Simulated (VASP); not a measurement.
# InAg (Pm-3m) in VASP: single point with r2SCAN

Aim: the single point of InAg with r2SCAN.

All numbers are computed with VASP 6.6.1; they aren't measurements. Logs are shortened: lines on timing, memory, paths and dates and some standing lists are left out, and cuts for length are marked.

## (1) The cell of the first run

The structure is cubic, space group Pm-3m (No. 221). Conventional cell: a = 3.465 Å, b = 3.465 Å, c = 3.465 Å, α = 90.00°, β = 90.00°, γ = 90.00°. In (site symmetry m-3m) has 8 Ag at 3.00 Å and 6 In at 3.46 Å within 4.0 Å. Within 4.0 Å of Ag (site symmetry m-3m) lie 8 In at 3.00 Å and 6 Ag at 3.46 Å.

## (2) Single point, r2SCAN

POSCAR

```
InAg
1.0
    3.4647900000      0.0000000000      0.0000000000
    0.0000000000      3.4647900000      0.0000000000
    0.0000000000      0.0000000000      3.4647900000
In Ag
1 1
Direct
    0.5000000000      0.5000000000      0.5000000000
    0.0000000000      0.0000000000      0.0000000000
```

INCAR.step1

```
SYSTEM = InAg
ALGO = Normal ; EDIFF = 1E-5
ENCUT = 550 ; GGA = PE
GGA_COMPAT = .FALSE. ; ISMEAR = -1
LASPH = .TRUE. ; LCHARG = .FALSE.
LREAL = .FALSE. ; LWAVE = .TRUE.
NBANDS = 19 ; NELM = 120
PREC = Accurate ; SIGMA = 0.15
```

INCAR.step2

```
SYSTEM = InAg
ALGO = Normal ; EDIFF = 1E-6
ENCUT = 550 ; GGA_COMPAT = .FALSE.
ISIF = 2 ; ISMEAR = -1
ISTART = 1 ; LASPH = .TRUE.
LCHARG = .FALSE. ; LMIXTAU = .TRUE.
LREAL = .FALSE. ; LWAVE = .FALSE.
METAGGA = R2SCAN ; NBANDS = 19
NELM = 120 ; PREC = Accurate
SIGMA = 0.15
```

KPOINTS

```
k-points
0
G
  6 6 6
  0 0 0
```

Potentials or basis: VASP PAW PBE potentials, release 64 (In_d, Ag).

Command:

```bash
$ cat potpaw_PBE.64/In_d/POTCAR potpaw_PBE.64/Ag/POTCAR > POTCAR
$ cp INCAR.step1 INCAR
$ mpirun -np 1 vasp_std > vasp.out
$ cp INCAR.step2 INCAR
$ mpirun -np 1 vasp_std > vasp.out
```

OUTCAR:

```text
SYSTEM = InAg
   EDIFF = 1E-6
   ENCUT = 550
   ISIF = 2
   ISMEAR = -1
   ISTART = 1
   LASPH = .TRUE.
   LREAL = .FALSE.
   METAGGA = R2SCAN
   NELM = 120
   PREC = Accurate

 ion  position               nearest neighbor table
   1  0.500  0.500  0.500-   2 3.00   2 3.00   2 3.00   2 3.00   2 3.00   2 3.00   2 3.00   2 3.00

   2  0.000  0.000  0.000-   1 3.00   1 3.00   1 3.00   1 3.00   1 3.00   1 3.00   1 3.00   1 3.00

  LATTYP: Found a simple cubic cell.
 ALAT       =     3.4647900000

  Lattice vectors:

 A1 = (   3.4647900000,   0.0000000000,   0.0000000000)
 A2 = (   0.0000000000,   3.4647900000,   0.0000000000)
 A3 = (   0.0000000000,   0.0000000000,   3.4647900000)

Analysis of symmetry for initial positions (statically):
=====================================================================
 Subroutine PRICEL returns:
 Original cell was already a primitive cell.

 Routine SETGRP: Setting up the symmetry group for a
 simple cubic supercell.

 Subroutine GETGRP returns: Found 48 space group operations
 (whereof 48 operations were pure point group operations)
 out of a pool of 48 trial point group operations.

The static configuration has the point symmetry O_h .

Analysis of symmetry for dynamics (positions and initial velocities):
=====================================================================
 Subroutine PRICEL returns:
 Original cell was already a primitive cell.

 Routine SETGRP: Setting up the symmetry group for a
 simple cubic supercell.

 Subroutine GETGRP returns: Found 48 space group operations
 (whereof 48 operations were pure point group operations)
 out of a pool of 48 trial point group operations.

The dynamic configuration has the point symmetry O_h .

 Subroutine INISYM returns: Found 48 space group operations
 (whereof 48 operations are pure point group operations),
 and found     1 'primitive' translations

----------------------------------------------------------------------------------------

                                     Primitive cell

  volume of cell :      41.5940

  direct lattice vectors                    reciprocal lattice vectors
     3.464790000  0.000000000  0.000000000     0.288617781  0.000000000  0.000000000
     0.000000000  3.464790000  0.000000000     0.000000000  0.288617781  0.000000000
     0.000000000  0.000000000  3.464790000     0.000000000  0.000000000  0.288617781

  length of vectors
     3.464790000  3.464790000  3.464790000     0.288617781  0.288617781  0.288617781

  position of ions in fractional coordinates (direct lattice)
     0.500000000  0.500000000  0.500000000
     0.000000000  0.000000000  0.000000000

  ion indices of the primitive-cell ions
   primitive index   ion index
                 1           1
                 2           2

----------------------------------------------------------------------------------------

 KPOINTS: k-points

Automatic generation of k-mesh.
 Grid dimensions read from file:
 generate k-points for:    6    6    6

 Generating k-lattice:

  Cartesian coordinates                     Fractional coordinates (reciprocal lattice)
     0.048102963  0.000000000  0.000000000     0.166666667  0.000000000  0.000000000
     0.000000000  0.048102963  0.000000000     0.000000000  0.166666667  0.000000000
     0.000000000  0.000000000  0.048102963     0.000000000  0.000000000  0.166666667

  Length of vectors
     0.048102963  0.048102963  0.048102963

  Shift w.r.t. Gamma in fractional coordinates (k-lattice)
     0.000000000  0.000000000  0.000000000

 Subroutine IBZKPT returns following result:
 ===========================================

 Found     20 irreducible k-points:

 Following reciprocal coordinates:
            Coordinates               Weight
  0.000000  0.000000  0.000000      1.000000
  0.166667  0.000000  0.000000      6.000000
  0.333333  0.000000  0.000000      6.000000
  0.500000  0.000000  0.000000      3.000000
  0.166667  0.166667  0.000000     12.000000
  0.333333  0.166667  0.000000     24.000000
[... 12 lines left out ...]
  0.500000  0.500000  0.333333      6.000000
  0.500000  0.500000  0.500000      1.000000
   k-points           NKPTS =     20   k-points in BZ     NKDIM =     20   number of bands    NBANDS=     19
   number of dos      NEDOS =    301   number of ions     NIONS =      2
   total plane-waves  NPLWV =  21952
   dimension x,y,z NGX =    28 NGY =   28 NGZ =   28
   dimension x,y,z NGXF=    56 NGYF=   56 NGZF=   56
   ions per type =               1   1
   NGX,Y,Z   is equivalent  to a cutoff of  13.43, 13.43, 13.43 a.u.
   NGXF,Y,Z  is equivalent  to a cutoff of  26.87, 26.87, 26.87 a.u.
 SYSTEM =  InAg
   PREC   = accura    normal or accurate (medium, high low for compatibility)
   ISTART =      1    job   : 0-new  1-cont  2-samecut
   ICHARG =      0    charge: 1-file 2-atom 10-const
   ISPIN  =      1    spin polarized calculation?
   LNONCOLLINEAR =      F non collinear calculations
   LSORBIT =      F    spin-orbit coupling
   LASPH  =      T    aspherical Exc in radial PAW
   ENCUT  =  550.0 eV  40.42 Ry    6.36 a.u.   6.63  6.63  6.63*2*pi/ulx,y,z
   NELM   =    120;   NELMIN=  2; NELMDL=  0     # of ELM steps
   EDIFF  = 0.1E-05   stopping-criterion for ELM
   LREAL  =      F    real-space projection
   EDIFFG = 0.1E-04   stopping-criterion for IOM
   NSW    =      0    number of steps for IOM
   IBRION =     -1    ionic relax: 0-MD 1-quasi-New 2-CG
   NFREE  =      0    steps in history (QN), initial steepest desc. (CG)
   ISIF   =      2    stress and relaxation
   ISYM   =      2    0-nonsym 1-usesym 2-fastsym
   POTIM  = 0.5000    time-step for ionic-motion
   TEBEG  =    0.0;   TEEND  =   0.0 temperature during run
   PSTRESS=    0.0 pullay stress
   NELECT =      24.0000    total number of electrons
   NUPDOWN=      -1.0000    fix difference up-down
   EMIN   =  10.00;   EMAX   =-10.00  energy-range for DOS
   EFERMI =   0.00;   METHOD = LEGACY
   ISMEAR =    -1;   SIGMA  =   0.15  broadening in eV -4-tet -1-fermi 0-gaus
   EFERMI_NEDOS =   21; number of points for ismear=-14 and -15
   IALGO  =     38    algorithm
   IMIX   =      4    mixing-type and parameters
     AMIX     =   0.40;   BMIX     =  1.00
     AMIX_MAG =   1.60;   BMIX_MAG =  1.00
  volume/ion in A,a.u.               =      20.80       140.35
  Fermi-wavevector in a.u.,A,eV,Ry     =   1.362914  2.575533 25.273278  1.857534
  Thomas-Fermi vector in A             =   2.489362
   LORBIT       =      0    0 simple, 1 ext, 2 COOP (PROOUT), +10 PAW based schemes
   METAGGA = R2SCAN    functional components
   LHFCALC =     F    Hartree Fock is set to
   AEXX    =    0.0000 exact exchange contribution
   IVDW    =     0    specifies the selected vdW correction
   LEPSILON=     F    determine dielectric tensor
   LRPA    =     F    only Hartree local field effects (RPA)
 non-spin polarized calculation
  energy-cutoff  :      550.00
  volume of cell :       41.59
 maximum number of plane-waves:      1233
 NGX is ok and might be reduce to    28
   NGX = 13   NGY = 13   NGZ = 13

 number of electron      24.0000007 magnetization

 Free energy of the ion-electron system (eV)
  ---------------------------------------------------
  ext. energy  EPLUGINS =         0.00000000
  ---------------------------------------------------
  free energy    TOTEN  =       -43.88314313 eV

  energy without entropy =      -43.83401390  energy(sigma->0) =      -43.85857852

 E-fermi :   8.6273     XC(G=0): -12.1133

 val. band max:        8.5300008282   @ k =   0.3333   0.3333   0.1667
 cond. band min:       8.6332360462   @ k =   0.5000   0.5000   0.3333
 fundamental gap:      0.1032352180
 Fermi energy:         8.6272573757

 k-point     1 :       0.0000    0.0000    0.0000
  band No.  band energies     occupation
      1      -6.9369      2.00000
      2      -6.9369      2.00000
      3      -6.6779      2.00000
      4      -6.6779      2.00000
      5      -6.6779      2.00000
      6      -1.3373      2.00000
[... 11 lines left out ...]
     18      24.2470      0.00000
     19      24.2470      0.00000

 k-point     2 :       0.1667    0.0000    0.0000
  band No.  band energies     occupation
      1      -6.9287      2.00000
      2      -6.8776      2.00000
      3      -6.6966      2.00000
      4      -6.6966      2.00000
      5      -6.6731      2.00000
      6      -0.9401      2.00000
[... 11 lines left out ...]
     18      22.8066      0.00000
     19      23.1271      0.00000

 k-point     3 :       0.3333    0.0000    0.0000
  band No.  band energies     occupation
      1      -6.9124      2.00000
      2      -6.7596      2.00000
      3      -6.7336      2.00000
      4      -6.7336      2.00000
      5      -6.6634      2.00000
      6       0.2209      2.00000
[... 11 lines left out ...]
     18      19.9662      0.00000
     19      20.3418      0.00000

 k-point     4 :       0.5000    0.0000    0.0000
  band No.  band energies     occupation
      1      -6.9041      2.00000
      2      -6.7520      2.00000
      3      -6.7520      2.00000
      4      -6.7009      2.00000
      5      -6.6585      2.00000
      6       1.7590      2.00000
[... 11 lines left out ...]
     18      17.7216      0.00000
     19      18.2499      0.00000

 k-point     5 :       0.1667    0.1667    0.0000
  band No.  band energies     occupation
      1      -6.8974      2.00000
      2      -6.8420      2.00000
      3      -6.7209      2.00000
      4      -6.6997      2.00000
      5      -6.6881      2.00000
      6      -0.5547      2.00000
[... 11 lines left out ...]
     18      19.9292      0.00000
     19      22.6318      0.00000
[... 246 lines left out ...]
      2      -6.8132      2.00000
      3      -6.8132      2.00000
      4      -6.6341      2.00000
      5      -6.6341      2.00000
      6       1.8153      2.00000
[... 11 lines left out ...]
     18      18.8186      0.00000
     19      26.2499      0.00000

 k-point    18 :       0.5000    0.3333    0.3333
  band No.  band energies     occupation
      1      -6.8559      2.00000
      2      -6.8359      2.00000
      3      -6.8138      2.00000
      4      -6.6319      2.00000
      5      -6.5675      2.00000
      6       2.0352      2.00000
[... 11 lines left out ...]
     18      16.8516      0.00000
     19      27.2611      0.00000

 k-point    19 :       0.5000    0.5000    0.3333
  band No.  band energies     occupation
      1      -6.8731      2.00000
      2      -6.8380      2.00000
      3      -6.8380      2.00000
      4      -6.5992      2.00000
      5      -6.5300      2.00000
      6       2.1309      2.00000
[... 11 lines left out ...]
     18      14.4122      0.00000
     19      29.3523      0.00000

 k-point    20 :       0.5000    0.5000    0.5000
  band No.  band energies     occupation
      1      -6.8617      2.00000
      2      -6.8617      2.00000
      3      -6.8617      2.00000
      4      -6.5287      2.00000
      5      -6.5287      2.00000
      6       2.3672      2.00000
[... 11 lines left out ...]
     18      12.0483      0.00000
     19      32.6560      0.00000

------------------------ aborting loop because EDIFF is reached ----------------------------------------

  FORCE on cell =-STRESS in cart. coord.  units (eV):
  Direction    XX          YY          ZZ          XY          YZ          ZX
  --------------------------------------------------------------------------------------
  -------------------------------------------------------------------------------------
  Total       -0.0868094     -0.0868094     -0.0868094      0.0000000      0.0000000     -0.0000000
  in kB       -3.3438467     -3.3438467     -3.3438467      0.0000000      0.0000000     -0.0000000
  external PRESSURE =      -3.3438467 kB  Pullay stress =       0.0000000 kB

 VOLUME and BASIS-vectors are now :
 -----------------------------------------------------------------------------
  energy-cutoff  :      550.00
  volume of cell :       41.59
      direct lattice vectors                 reciprocal lattice vectors
     3.464790000  0.000000000  0.000000000     0.288617781  0.000000000  0.000000000
     0.000000000  3.464790000  0.000000000     0.000000000  0.288617781  0.000000000
     0.000000000  0.000000000  3.464790000     0.000000000  0.000000000  0.288617781

 POSITION                                       TOTAL-FORCE (eV/Angst)
 -----------------------------------------------------------------------------------
      1.73239      1.73239      1.73239         0.000000      0.000000      0.000000
      0.00000      0.00000      0.00000         0.000000      0.000000      0.000000
 -----------------------------------------------------------------------------------
    total drift:                                0.000000      0.000000      0.000000

  FREE ENERGIE OF THE ION-ELECTRON SYSTEM (eV)
  ---------------------------------------------------
  free  energy   TOTEN  =       -43.8831431308 eV

  energy  without entropy=      -43.8340139040  energy(sigma->0) =      -43.85857852
```

It took 2.6 min on 1 thread of Intel Xeon 8259CL, shared host; peak memory 0.17 GiB.

What came out:

```
Free energy            : -43.8831 eV
Pressure               : -0.3 GPa
Band gap on the k mesh : zero (bands 12 and 13 overlap by 4.57 eV)
```

Caveat: the PAW data sets were made with another functional, which shifts forces and pressure a little; spin-orbit coupling is left out, which moves the levels of the heavy elements.
